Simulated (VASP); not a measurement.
# SrCd2Sb2 (P-3m1) in VASP: notebook

Runs on SrCd2Sb2. Level: PBEsol. Tasks: single point.

Program: VASP 6.6.1. These are calculated values, not measurements. Logs are shortened: lines on timing, memory, paths and dates and some standing lists are left out, and cuts for length are marked.

## Step 1: The cell of the first run

Symmetry: P-3m1, No. 164, trigonal system. The conventional cell has a = 4.795 Å, b = 4.795 Å, c = 7.642 Å, α = 90.00°, β = 90.00°, γ = 120.00°. Sr (site symmetry -3m) has 6 Sb at 3.36 Å and 6 Cd at 3.93 Å within 4.4 Å. Within 4.0 Å of Cd (site symmetry 3m) lie 4 Sb at 2.91 to 2.94 Å and 3 Cd at 3.45 Å and 3 Sr at 3.93 Å. Within 3.8 Å of Sb (site symmetry 3m) lie 4 Cd at 2.91 to 2.94 Å and 3 Sr at 3.36 Å.

## Step 2: Single point, PBEsol (biaxial strain in the a-b plane: +2.0 %)

INCAR reads:

```
SYSTEM = SrCd2Sb2
PREC = Accurate ; ENCUT = 520
EDIFF = 1E-7 ; ISMEAR = 0
SIGMA = 0.1 ; LREAL = .FALSE.
LASPH = .TRUE. ; NELM = 60
ALGO = Fast ; ISIF = 2
LWAVE = .FALSE. ; LCHARG = .FALSE.
GGA = PS ; NBANDS = 30
```

KPOINTS reads:

```
regular mesh
0
G
  12 12 6
  0 0 0
```

POSCAR reads:

```
SrCd2Sb2
1.0
    4.7949855261      0.0000000000      0.0000000000
   -2.3974927631      4.1525792764      0.0000000000
    0.0000000000      0.0000000000      7.6418045175
Sr Cd Sb
1 2 2
Direct
    0.0000000000      0.0000000000      0.0000000000
    0.3333333333      0.6666666667      0.6343131892
    0.6666666667      0.3333333333      0.3656868108
    0.3333333333      0.6666666667      0.2493885114
    0.6666666667      0.3333333333      0.7506114886
```

Potentials or basis: VASP PAW PBE potentials, release 64 (Sr_sv, Cd, Sb).

The run is started by

```sh
$ cat potpaw_PBE.64/Sr_sv/POTCAR potpaw_PBE.64/Cd/POTCAR potpaw_PBE.64/Sb/POTCAR > POTCAR
$ mpirun -np 1 vasp_std > vasp.out
```

OUTCAR:

```text
SYSTEM = SrCd2Sb2
   PREC = Accurate
   ENCUT = 520
   EDIFF = 1E-7
   ISMEAR = 0
   LREAL = .FALSE.
   LASPH = .TRUE.
   NELM = 60
   ISIF = 2
   GGA = PS

 ion  position               nearest neighbor table
   1  0.000  0.000  0.000-   4 3.36   5 3.36   5 3.36   4 3.36   5 3.36   4 3.36   2 3.93   3 3.93
                             2 3.93   3 3.93   3 3.93   2 3.93
   2  0.333  0.667  0.634-   5 2.91   5 2.91   5 2.91   4 2.94   3 3.45   3 3.45   3 3.45   1 3.93
                             1 3.93   1 3.93
   3  0.667  0.333  0.366-   4 2.91   4 2.91   4 2.91   5 2.94   2 3.45   2 3.45   2 3.45   1 3.93
                             1 3.93   1 3.93
   4  0.333  0.667  0.249-   3 2.91   3 2.91   3 2.91   2 2.94   1 3.36   1 3.36   1 3.36
   5  0.667  0.333  0.751-   2 2.91   2 2.91   2 2.91   3 2.94   1 3.36   1 3.36   1 3.36

  LATTYP: Found a hexagonal cell.
 ALAT       =     4.7949855261
 C/A-ratio  =     1.5937075255

  Lattice vectors:

 A1 = (   4.7949855261,   0.0000000000,   0.0000000000)
 A2 = (  -2.3974927631,   4.1525792764,   0.0000000000)
 A3 = (   0.0000000000,   0.0000000000,   7.6418045175)

Analysis of symmetry for initial positions (statically):
=====================================================================
 Subroutine PRICEL returns:
 Original cell was already a primitive cell.

 Routine SETGRP: Setting up the symmetry group for a
 hexagonal supercell.

 Subroutine GETGRP returns: Found 12 space group operations
 (whereof 12 operations were pure point group operations)
 out of a pool of 24 trial point group operations.

The static configuration has the point symmetry D_3d.

Analysis of symmetry for dynamics (positions and initial velocities):
=====================================================================
 Subroutine PRICEL returns:
 Original cell was already a primitive cell.

 Routine SETGRP: Setting up the symmetry group for a
 hexagonal supercell.

 Subroutine GETGRP returns: Found 12 space group operations
 (whereof 12 operations were pure point group operations)
 out of a pool of 24 trial point group operations.

The dynamic configuration has the point symmetry D_3d.

 Subroutine INISYM returns: Found 12 space group operations
 (whereof 12 operations are pure point group operations),
 and found     1 'primitive' translations

----------------------------------------------------------------------------------------

                                     Primitive cell

  volume of cell :     152.1602

  direct lattice vectors                    reciprocal lattice vectors
     4.794985526  0.000000000  0.000000000     0.208551203  0.120407093  0.000000000
    -2.397492763  4.152579276  0.000000000     0.000000000  0.240814186  0.000000000
     0.000000000  0.000000000  7.641804517     0.000000000  0.000000000  0.130859144

  length of vectors
     4.794985526  4.794985526  7.641804517     0.240814186  0.240814186  0.130859144

  position of ions in fractional coordinates (direct lattice)
     0.000000000  0.000000000  0.000000000
     0.333333333  0.666666667  0.634313189
     0.666666667  0.333333333  0.365686811
     0.333333333  0.666666667  0.249388511
     0.666666667  0.333333333  0.750611489

  ion indices of the primitive-cell ions
   primitive index   ion index
                 1           1
                 2           2
                 3           3
                 4           4
                 5           5

----------------------------------------------------------------------------------------

 KPOINTS: regular mesh

Automatic generation of k-mesh.
 Grid dimensions read from file:
 generate k-points for:   12   12    6

 Generating k-lattice:

  Cartesian coordinates                     Fractional coordinates (reciprocal lattice)
     0.017379267  0.010033924  0.000000000     0.083333333  0.000000000  0.000000000
     0.000000000  0.020067849  0.000000000     0.000000000  0.083333333  0.000000000
     0.000000000  0.000000000  0.021809857     0.000000000  0.000000000  0.166666667

  Length of vectors
     0.020067849  0.020067849  0.021809857

  Shift w.r.t. Gamma in fractional coordinates (k-lattice)
     0.000000000  0.000000000  0.000000000

 Subroutine IBZKPT returns following result:
 ===========================================

 Found    100 irreducible k-points:

 Following reciprocal coordinates:
            Coordinates               Weight
  0.000000  0.000000  0.000000      1.000000
  0.083333 -0.000000  0.000000      6.000000
  0.166667 -0.000000  0.000000      6.000000
  0.250000 -0.000000  0.000000      6.000000
  0.333333 -0.000000  0.000000      6.000000
  0.416667 -0.000000  0.000000      6.000000
[... 16 lines left out ...]
  0.166667 -0.000000  0.166667      6.000000
  0.000000  0.166667  0.166667      6.000000
 [... further k-points ...]
   k-points           NKPTS =    100   k-points in BZ     NKDIM =    100   number of bands    NBANDS=     30
   number of dos      NEDOS =    301   number of ions     NIONS =      5
   total plane-waves  NPLWV =  77760
   dimension x,y,z NGX =    36 NGY =   36 NGZ =   60
   dimension x,y,z NGXF=    72 NGYF=   72 NGZF=  120
   ions per type =               1   2   2
   NGX,Y,Z   is equivalent  to a cutoff of  12.48, 12.48, 13.05 a.u.
   NGXF,Y,Z  is equivalent  to a cutoff of  24.96, 24.96, 26.11 a.u.
 SYSTEM =  SrCd2Sb2
   PREC   = accura    normal or accurate (medium, high low for compatibility)
   ISTART =      0    job   : 0-new  1-cont  2-samecut
   ICHARG =      2    charge: 1-file 2-atom 10-const
   ISPIN  =      1    spin polarized calculation?
   LNONCOLLINEAR =      F non collinear calculations
   LSORBIT =      F    spin-orbit coupling
   LASPH  =      T    aspherical Exc in radial PAW
   ENCUT  =  520.0 eV  38.22 Ry    6.18 a.u.   8.92  8.92 14.21*2*pi/ulx,y,z
   NELM   =     60;   NELMIN=  2; NELMDL= -5     # of ELM steps
   EDIFF  = 0.1E-06   stopping-criterion for ELM
   LREAL  =      F    real-space projection
   EDIFFG = 0.1E-05   stopping-criterion for IOM
   NSW    =      0    number of steps for IOM
   IBRION =     -1    ionic relax: 0-MD 1-quasi-New 2-CG
   NFREE  =      0    steps in history (QN), initial steepest desc. (CG)
   ISIF   =      2    stress and relaxation
   ISYM   =      2    0-nonsym 1-usesym 2-fastsym
   POTIM  = 0.5000    time-step for ionic-motion
   TEBEG  =    0.0;   TEEND  =   0.0 temperature during run
   PSTRESS=    0.0 pullay stress
   NELECT =      44.0000    total number of electrons
   NUPDOWN=      -1.0000    fix difference up-down
   EMIN   =  10.00;   EMAX   =-10.00  energy-range for DOS
   EFERMI =   0.00;   METHOD = LEGACY
   ISMEAR =     0;   SIGMA  =   0.10  broadening in eV -4-tet -1-fermi 0-gaus
   EFERMI_NEDOS =   21; number of points for ismear=-14 and -15
   IALGO  =     68    algorithm
   IMIX   =      4    mixing-type and parameters
     AMIX     =   0.40;   BMIX     =  1.00
     AMIX_MAG =   1.60;   BMIX_MAG =  1.00
  volume/ion in A,a.u.               =      30.43       205.37
  Fermi-wavevector in a.u.,A,eV,Ry     =   1.082577  2.045773 15.945651  1.171972
  Thomas-Fermi vector in A             =   2.218622
   LORBIT       =      0    0 simple, 1 ext, 2 COOP (PROOUT), +10 PAW based schemes
   GGA     = PS    functional components
   LHFCALC =     F    Hartree Fock is set to
   AEXX    =    0.0000 exact exchange contribution
   IVDW    =     0    specifies the selected vdW correction
   LEPSILON=     F    determine dielectric tensor
   LRPA    =     F    only Hartree local field effects (RPA)
 non-spin polarized calculation
 RMM-DIIS sequential band-by-band and
 Gauss-broadening in eV      SIGMA  =   0.10
  energy-cutoff  :      520.00
  volume of cell :      152.16
 maximum number of plane-waves:      4129
   NGX = 17   NGY = 17   NGZ = 29

 number of electron      43.9999992 magnetization

 Free energy of the ion-electron system (eV)
  ---------------------------------------------------
  ext. energy  EPLUGINS =         0.00000000
  ---------------------------------------------------
  free energy    TOTEN  =       -15.84840804 eV

  energy without entropy =      -15.84766087  energy(sigma->0) =      -15.84803446

 E-fermi :   3.7585     XC(G=0):  -9.4154

 val. band max:        3.6358620313   @ k =   0.0833   0.0833   0.0000
 cond. band min:       3.7649963268   @ k =   0.0000   0.0000   0.0000
 fundamental gap:      0.1291342955
 Fermi energy:         3.7585474122

 k-point     1 :       0.0000    0.0000    0.0000
  band No.  band energies     occupation
      1     -31.9479      2.00000
      2     -14.0468      2.00000
      3     -13.9632      2.00000
      4     -13.9632      2.00000
      5      -6.4674      2.00000
      6      -6.1031      2.00000
[... 22 lines left out ...]
     29       6.9898      0.00000
     30       7.2753      0.00000

 k-point     2 :       0.0833   -0.0000    0.0000
  band No.  band energies     occupation
      1     -31.9477      2.00000
      2     -14.0454      2.00000
      3     -13.9683      2.00000
      4     -13.9642      2.00000
      5      -6.4363      2.00000
      6      -6.1002      2.00000
[... 22 lines left out ...]
     29       6.7973      0.00000
     30       7.3923      0.00000

 k-point     3 :       0.1667   -0.0000    0.0000
  band No.  band energies     occupation
      1     -31.9473      2.00000
      2     -14.0415      2.00000
      3     -13.9820      2.00000
      4     -13.9670      2.00000
      5      -6.3535      2.00000
      6      -6.0934      2.00000
[... 22 lines left out ...]
     29       7.0079      0.00000
     30       7.6028      0.00000

 k-point     4 :       0.2500   -0.0000    0.0000
  band No.  band energies     occupation
      1     -31.9467      2.00000
      2     -14.0363      2.00000
      3     -14.0005      2.00000
      4     -13.9709      2.00000
      5      -6.2486      2.00000
      6      -6.0860      2.00000
[... 616 lines left out ...]
     29       7.0389      0.00000
     30       7.3219      0.00000

 k-point    23 :       0.1667   -0.0000    0.1667
  band No.  band energies     occupation
      1     -31.9473      2.00000
      2     -14.0416      2.00000
      3     -13.9820      2.00000
      4     -13.9670      2.00000
      5      -6.3245      2.00000
      6      -6.0974      2.00000
[... 22 lines left out ...]
     29       7.1804      0.00000
     30       8.0334      0.00000

 k-point    24 :       0.0000    0.1667    0.1667
  band No.  band energies     occupation
      1     -31.9473      2.00000
      2     -14.0416      2.00000
      3     -13.9820      2.00000
      4     -13.9670      2.00000
      5      -6.3271      2.00000
      6      -6.0975      2.00000
[... 22 lines left out ...]
     29       7.2369      0.00000
     30       7.5119      0.00000

 [... further k-points ...]

------------------------ aborting loop because EDIFF is reached ----------------------------------------

  FORCE on cell =-STRESS in cart. coord.  units (eV):
  Direction    XX          YY          ZZ          XY          YZ          ZX
  --------------------------------------------------------------------------------------
  -------------------------------------------------------------------------------------
  Total       -1.5185401     -1.5185401      0.0739071      0.0000000      0.0000000      0.0000000
  in kB      -15.9895294    -15.9895294      0.7782073      0.0000000      0.0000000      0.0000000
  external PRESSURE =     -10.4002838 kB  Pullay stress =       0.0000000 kB

 VOLUME and BASIS-vectors are now :
 -----------------------------------------------------------------------------
  energy-cutoff  :      520.00
  volume of cell :      152.16
      direct lattice vectors                 reciprocal lattice vectors
     4.794985526  0.000000000  0.000000000     0.208551203  0.120407093  0.000000000
    -2.397492763  4.152579276  0.000000000     0.000000000  0.240814186  0.000000000
     0.000000000  0.000000000  7.641804517     0.000000000  0.000000000  0.130859144

 POSITION                                       TOTAL-FORCE (eV/Angst)
 -----------------------------------------------------------------------------------
      0.00000      0.00000      0.00000        -0.000000      0.000000      0.000000
     -0.00000      2.76839      4.84730        -0.000000      0.000000      0.048154
      2.39749      1.38419      2.79451         0.000000      0.000000     -0.048154
     -0.00000      2.76839      1.90578         0.000000      0.000000     -0.016005
      2.39749      1.38419      5.73603        -0.000000      0.000000      0.016005
 -----------------------------------------------------------------------------------
    total drift:                                0.000000     -0.000000     -0.000000

  FREE ENERGIE OF THE ION-ELECTRON SYSTEM (eV)
  ---------------------------------------------------
  free  energy   TOTEN  =       -15.8484080381 eV

  energy  without entropy=      -15.8476608724  energy(sigma->0) =      -15.84803446
```

It took 11 min on 1 thread of AMD EPYC 9R45 (Zen 5), shared host; peak memory 0.56 GiB.

Results:

- Free energy: -15.8484 eV
- Pressure: -1.0 GPa
- Largest force: 0.048 eV/Å
- Band gap on the k mesh: zero (bands 22 and 23 overlap by 0.21 eV)

Forces on the atoms (eV/Å):
```
Sr   0.000  0.000  0.000
Cd   0.000  0.000  0.048
Cd   0.000  0.000 -0.048
Sb   0.000  0.000 -0.016
Sb   0.000  0.000  0.016
```

Levels at points of the mesh, in eV from the Fermi level:
```csv
k point,band 19,band 20,band 21,band 22,band 23,band 24,band 25,band 26
"(0.00, 0.00, 0.00)",-1.36,-0.34,0.01,0.01,0.19,0.51,2.10,2.21
"(0.50, 0.00, 0.00)",-2.61,-2.09,-1.99,-1.30,0.34,2.11,2.57,4.09
"(0.00, 0.00, 0.50)",-0.89,-0.89,-0.75,-0.75,-0.16,1.17,2.23,2.23
"(0.50, 0.00, 0.50)",-2.23,-2.13,-1.08,-0.86,1.09,1.14,1.39,2.00
```

Caveat: the cell differs from its parent crystal (biaxial strain in the a-b plane: +2.0 %); semilocal functionals underestimate gaps, and a narrow one can read as zero; the PAW data sets were made with another functional, which shifts forces and pressure a little; spin-orbit coupling is left out, which moves the levels of the heavy elements.

## Step 3: Single point, PBEsol (biaxial strain in the a-b plane: +3.0 %, then relaxed in part)

INCAR reads:

```
SYSTEM = SrCd2Sb2
ALGO = Fast
EDIFF = 1E-6
ENCUT = 520
GGA = PS
ISIF = 2
ISMEAR = 0
LASPH = .True.
LCHARG = .False.
LREAL = .False.
LWAVE = .False.
NBANDS = 30
NELM = 100
PREC = Accurate
SIGMA = 0.1
```

KPOINTS reads:

```
k-points
0
Gamma
  12 12 6
  0 0 0
```

POSCAR reads:

```
SrCd2Sb2
1.0
    4.8419951881      0.0000000000      0.0000000000
   -2.4209975941      4.1932908379      0.0000000000
    0.0000000000      0.0000000000      7.5550931695
Sr Cd Sb
1 2 2
Direct
    0.0000000000      0.0000000000      0.0000000000
    0.3333333333      0.6666666667      0.6388178366
    0.6666666667      0.3333333333      0.3611821634
    0.3333333333      0.6666666667      0.2491286608
    0.6666666667      0.3333333333      0.7508713392
```

Potentials or basis: VASP PAW PBE potentials, release 64 (Sr_sv, Cd, Sb).

The run is started by

```sh
$ cat potpaw_PBE.64/Sr_sv/POTCAR potpaw_PBE.64/Cd/POTCAR potpaw_PBE.64/Sb/POTCAR > POTCAR
$ mpirun -np 1 vasp_std > vasp.out
```

Wall time 7.1 min (1 thread of AMD EPYC 9R45 (Zen 5), shared host); peak memory 0.56 GiB.

The run converged. Its results:

| Quantity | Value |
| --- | --- |
| Free energy | -15.8130 eV |
| Pressure | -1.4 GPa |
| Largest force | 0.007 eV/Å |
| Band gap on the k mesh | zero (bands 22 and 23 overlap by 0.34 eV) |

Forces on the atoms (eV/Å):
```
Sr   0.000  0.000  0.000
Cd   0.000  0.000  0.007
Cd   0.000  0.000 -0.007
Sb   0.000  0.000 -0.003
Sb   0.000  0.000  0.003
```

Stress tensor (GPa, compression positive):
```
-2.24  0.00  0.00
 0.00 -2.24  0.00
 0.00  0.00  0.17
```

Levels at points of the mesh, in eV from the Fermi level:
```csv
k point,band 18,band 19,band 20,band 21,band 22,band 23,band 24,band 25,band 26,band 27
"(0.00, 0.00, 0.00)",-1.40,-1.40,-0.45,-0.02,-0.02,0.23,0.44,2.18,2.18,2.24
"(0.50, 0.00, 0.00)",-4.01,-2.55,-2.10,-1.92,-1.30,0.28,2.10,2.70,4.05,4.10
"(0.00, 0.00, 0.50)",-1.79,-0.92,-0.92,-0.78,-0.78,-0.25,1.08,2.18,2.18,3.55
"(0.50, 0.00, 0.50)",-4.67,-2.22,-1.99,-1.10,-0.75,1.10,1.12,1.44,2.10,3.45
```

Caveat: the cell differs from its parent crystal (biaxial strain in the a-b plane: +3.0 %, then relaxed in part); semilocal functionals underestimate gaps, and a narrow one can read as zero; the PAW data sets were made with another functional, which shifts forces and pressure a little; spin-orbit coupling is left out, which moves the levels of the heavy elements.

## Step 4: Single point, PBEsol (biaxial strain in the a-b plane: +3.0 %)

INCAR reads:

```
SYSTEM = SrCd2Sb2
PREC = Accurate
ENCUT = 520
EDIFF = 1E-6
ISMEAR = 0
SIGMA = 0.1
LREAL = .FALSE.
LASPH = .TRUE.
NELM = 100
ALGO = Fast
ISIF = 2
LWAVE = .FALSE.
LCHARG = .TRUE.
GGA = PS
LELF = .TRUE.
LVHAR = .TRUE.
NBANDS = 30
```

KPOINTS reads:

```
regular mesh
0
G
  12 12 6
  0 0 0
```

POSCAR reads:

```
SrCd2Sb2
1.0
    4.8419951881      0.0000000000      0.0000000000
   -2.4209975941      4.1932908379      0.0000000000
    0.0000000000      0.0000000000      7.5953967978
Sr Cd Sb
1 2 2
Direct
    0.0000000000      0.0000000000      0.0000000000
    0.3333333333      0.6666666667      0.6366756191
    0.6666666667      0.3333333333      0.3633243809
    0.3333333333      0.6666666667      0.2493009393
    0.6666666667      0.3333333333      0.7506990607
```

The run is started by

```sh
$ cat potpaw_PBE.64/Sr_sv/POTCAR potpaw_PBE.64/Cd/POTCAR potpaw_PBE.64/Sb/POTCAR > POTCAR
$ mpirun -np 1 vasp_std > vasp.out
```

It took 7.1 min on 1 thread of AMD EPYC 9R45 (Zen 5), shared host; peak memory 0.56 GiB.

It converged, with:

* Free energy: -15.8126 eV
* Pressure: -1.6 GPa
* Largest force: 0.035 eV/Å
* Band gap on the k mesh: zero (bands 22 and 23 overlap by 0.32 eV)

Forces in eV/Å, atoms in the order of the input:
```
Sr   0.000  0.000  0.000
Cd   0.000  0.000  0.035
Cd   0.000  0.000 -0.035
Sb   0.000  0.000 -0.001
Sb   0.000  0.000  0.001
```

Stress tensor (GPa, compression positive):
```
-2.38  0.00  0.00
 0.00 -2.38  0.00
 0.00  0.00 -0.08
```

Levels at points of the mesh, in eV from the Fermi level:
| k point | band 19 | band 20 | band 21 | band 22 | band 23 | band 24 | band 25 | band 26 |
| --- | --- | --- | --- | --- | --- | --- | --- | --- |
| (0.00, 0.00, 0.00) | -1.38 | -0.43 | -0.01 | -0.01 | 0.21 | 0.43 | 2.19 | 2.19 |
| (0.50, 0.00, 0.00) | -2.55 | -2.08 | -1.92 | -1.28 | 0.30 | 2.09 | 2.66 | 4.06 |
| (0.00, 0.00, 0.50) | -0.90 | -0.90 | -0.77 | -0.77 | -0.24 | 1.10 | 2.20 | 2.20 |
| (0.50, 0.00, 0.50) | -2.20 | -2.01 | -1.08 | -0.79 | 1.10 | 1.13 | 1.41 | 2.07 |

Caveat: the cell differs from its parent crystal (biaxial strain in the a-b plane: +3.0 %); semilocal functionals underestimate gaps, and a narrow one can read as zero; the PAW data sets were made with another functional, which shifts forces and pressure a little; spin-orbit coupling is left out, which moves the levels of the heavy elements.

(Part 1 of 2 ends here.)

The gap in the log of VASP goes by the Fermi energy; the results here count the filled bands.